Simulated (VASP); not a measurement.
# GdIn (Pm-3m) in VASP: a series of runs, part 2 of 2

VASP 6.6.1. Earlier steps stand in the parts before.

## Step 3: Single point, LDA, collinear spin, ferromagnetic start (23.03 Å³/atom)

INCAR reads:

```
  ALGO = Normal
  EDIFF = 1E-6
  ENCUT = 520
  GGA = CA
  ISIF = 2
  ISMEAR = -1
  ISPIN = 2
  LASPH = T
  LCHARG = F
  LMAXMIX = 6
  LORBIT = 11
  LREAL = F
  LWAVE = F
  MAGMOM = 7 0
  NBANDS = 26
  NELM = 150
  PREC = Accurate
  SIGMA = 0.03
```

KPOINTS reads:

```
k-points
0
Gamma
  10 10 10
```

POSCAR reads:

```
GdIn
1.0
    3.5848423217      0.0000000000      0.0000000000
    0.0000000000      3.5848423217      0.0000000000
    0.0000000000      0.0000000000      3.5848423217
Gd In
1 1
Direct
    0.0000000000      0.0000000000      0.0000000000
    0.5000000000      0.5000000000      0.5000000000
```

Potentials or basis: VASP PAW PBE potentials, release 64 (Gd, In_d).

Launch:

```bash
cat potpaw_PBE.64/Gd/POTCAR potpaw_PBE.64/In_d/POTCAR > POTCAR
mpirun -np 1 vasp_std > vasp.out
```

OUTCAR:

```text
EDIFF = 1E-6
   ENCUT = 520
   GGA = CA
   ISIF = 2
   ISMEAR = -1
   ISPIN = 2
   LASPH = T
   LORBIT = 11
   LREAL = F
   NELM = 150
   PREC = Accurate

 ion  position               nearest neighbor table
   1  0.000  0.000  0.000-   2 3.10   2 3.10   2 3.10   2 3.10   2 3.10   2 3.10   2 3.10   2 3.10

   2  0.500  0.500  0.500-   1 3.10   1 3.10   1 3.10   1 3.10   1 3.10   1 3.10   1 3.10   1 3.10

  LATTYP: Found a simple cubic cell.
 ALAT       =     3.5848423217

  Lattice vectors:

[... 1608 lines left out ...]

 VOLUME and BASIS-vectors are now :
 -----------------------------------------------------------------------------
  energy-cutoff  :      520.00
  volume of cell :       46.07
      direct lattice vectors                 reciprocal lattice vectors
     3.584842322  0.000000000  0.000000000     0.278952297  0.000000000  0.000000000
     0.000000000  3.584842322  0.000000000     0.000000000  0.278952297  0.000000000
     0.000000000  0.000000000  3.584842322     0.000000000  0.000000000  0.278952297

 POSITION                                       TOTAL-FORCE (eV/Angst)
 -----------------------------------------------------------------------------------
      0.00000      0.00000      0.00000         0.000000      0.000000      0.000000
      1.79242      1.79242      1.79242         0.000000      0.000000      0.000000
 -----------------------------------------------------------------------------------
    total drift:                                0.000000      0.000000      0.000000

  FREE ENERGIE OF THE ION-ELECTRON SYSTEM (eV)
  ---------------------------------------------------
  free  energy   TOTEN  =       -15.9745013656 eV

  energy  without entropy=      -15.9711853245  energy(sigma->0) =      -15.97284335

 total charge

# of ion       s       p       d       f       tot
--------------------------------------------------
    1        2.039   5.570   0.639   7.041  15.289
    2        0.956   0.850   9.844   0.000  11.651
--------------------------------------------------
tot          2.995   6.420  10.483   7.041  26.939

 magnetization (x)

# of ion       s       p       d       f       tot
--------------------------------------------------
    1        0.000  -0.052   0.129   6.723   6.800
    2       -0.020  -0.013   0.002   0.000  -0.030
--------------------------------------------------
tot         -0.019  -0.065   0.131   6.723   6.770
```

It took 97 s on 1 thread of AMD EPYC 9R45 (Zen 5), shared host; peak memory 0.21 GiB.

Results:

```
Free energy                                           : -15.9745 eV
Pressure                                              : 7.4 GPa
Net moment                                            : 7.08 μB per cell
Site moments                                          : Gd +6.80; In -0.03 μB
Valence electrons inside the program's atomic spheres : Gd 15.29; In 11.65
```

Caveat: the cell stands under pressure; the PAW data sets were made with another functional, which shifts forces and pressure a little; semilocal functionals describe open f shells poorly, which spoils levels, moments and volumes. The state reached can hang on the start; a lower one may exist.

## Step 4: Single point, LDA, collinear spin, ferromagnetic start (24.72 Å³/atom)

This run uses another cell than the first one, of 24.72 Å³/atom.

INCAR reads:

```
SYSTEM = GdIn
ALGO     = Normal         ! electronic algorithm
EDIFF    = 1E-7           ! SCF threshold, eV
ENCUT    = 520            ! plane-wave cutoff, eV
GGA      = CA             ! functional
ISIF     = 2              ! what is computed and relaxed
ISMEAR   = -1             ! smearing method
ISPIN    = 2              ! spin polarisation
LASPH    = .TRUE.         ! aspherical terms in the spheres
LCHARG   = .FALSE.        ! write CHGCAR
LMAXMIX  = 6              ! l up to which the mixer works
LORBIT   = 11             ! projections on sites
LREAL    = .FALSE.        ! projectors in reciprocal space
LWAVE    = .FALSE.        ! write WAVECAR
MAGMOM   = 7 0            ! initial moments
NBANDS   = 26             ! bands
NELM     = 150            ! most SCF steps
PREC     = Accurate       ! precision mode
SIGMA    = 0.03           ! smearing width, eV
```

KPOINTS reads:

```
k-points
0
G
  10 10 10
  0 0 0
```

POSCAR reads:

```
GdIn
1.0
    3.6702276105      0.0000000000      0.0000000000
    0.0000000000      3.6702276105      0.0000000000
    0.0000000000      0.0000000000      3.6702276105
Gd In
1 1
Direct
    0.0000000000      0.0000000000      0.0000000000
    0.5000000000      0.5000000000      0.5000000000
```

Potentials or basis: VASP PAW PBE potentials, release 64 (Gd, In_d).

Launch:

```bash
cat potpaw_PBE.64/Gd/POTCAR potpaw_PBE.64/In_d/POTCAR > POTCAR
mpirun -np 1 vasp_std > vasp.out
```

OUTCAR:

```text
SYSTEM = GdIn
   EDIFF = 1E-7
   ENCUT = 520
   GGA = CA
   ISIF = 2
   ISMEAR = -1
   ISPIN = 2
   LASPH = .TRUE.
   LORBIT = 11
   LREAL = .FALSE.
   NELM = 150
   PREC = Accurate

 ion  position               nearest neighbor table
   1  0.000  0.000  0.000-   2 3.18   2 3.18   2 3.18   2 3.18   2 3.18   2 3.18   2 3.18   2 3.18

   2  0.500  0.500  0.500-   1 3.18   1 3.18   1 3.18   1 3.18   1 3.18   1 3.18   1 3.18   1 3.18

  LATTYP: Found a simple cubic cell.
 ALAT       =     3.6702276105

  Lattice vectors:

[... 1608 lines left out ...]

 VOLUME and BASIS-vectors are now :
 -----------------------------------------------------------------------------
  energy-cutoff  :      520.00
  volume of cell :       49.44
      direct lattice vectors                 reciprocal lattice vectors
     3.670227611  0.000000000  0.000000000     0.272462666  0.000000000  0.000000000
     0.000000000  3.670227611  0.000000000     0.000000000  0.272462666  0.000000000
     0.000000000  0.000000000  3.670227611     0.000000000  0.000000000  0.272462666

 POSITION                                       TOTAL-FORCE (eV/Angst)
 -----------------------------------------------------------------------------------
      0.00000      0.00000      0.00000         0.000000      0.000000      0.000000
      1.83511      1.83511      1.83511         0.000000      0.000000      0.000000
 -----------------------------------------------------------------------------------
    total drift:                                0.000000      0.000000      0.000000

  FREE ENERGIE OF THE ION-ELECTRON SYSTEM (eV)
  ---------------------------------------------------
  free  energy   TOTEN  =       -16.0675064257 eV

  energy  without entropy=      -16.0632382741  energy(sigma->0) =      -16.06537235

 total charge

# of ion       s       p       d       f       tot
--------------------------------------------------
    1        2.036   5.565   0.588   7.054  15.243
    2        0.948   0.800   9.837   0.000  11.585
--------------------------------------------------
tot          2.984   6.365  10.426   7.054  26.828

 magnetization (x)

# of ion       s       p       d       f       tot
--------------------------------------------------
    1       -0.000  -0.054   0.131   6.719   6.796
    2       -0.018  -0.014   0.003   0.000  -0.029
--------------------------------------------------
tot         -0.018  -0.067   0.133   6.719   6.766
```

stdout:

```text
POSCAR found type information on POSCAR GdIn
 POSCAR found :  2 types and       2 ions
 scaLAPACK will be used
 -----------------------------------------------------------------------------
|                                                                             |
|                                                                             |
|     You enforced a specific xc type in the INCAR file but a different       |
|     I HOPE YOU KNOW WHAT YOU ARE DOING!                                     |
|                                                                             |
 -----------------------------------------------------------------------------

 LDA part: xc-table for (Slater(with rela. corr.)+CA(PZ))
 , standard interpolation
 POSCAR, INCAR and KPOINTS ok, starting setup
 FFT: planning ... GRIDC
 FFT: planning ... GRID_SOFT
 FFT: planning ... GRID
 WAVECAR not read
 entering main loop
```

Run time: 2 min. Hardware: 1 thread of AMD EPYC 9R45 (Zen 5), shared host; peak memory 0.22 GiB.

What came out:

```yaml
Free_energy: -16.0675 eV
Pressure: 1.6 GPa
Net_moment: 7.08 μB per cell
Site_moments: Gd +6.80; In -0.03 μB
Valence_electrons_inside_the_program's_atomic_spheres: Gd 15.24; In 11.59
```

Caveat: the PAW data sets were made with another functional, which shifts forces and pressure a little; semilocal functionals describe open f shells poorly, which spoils levels, moments and volumes.
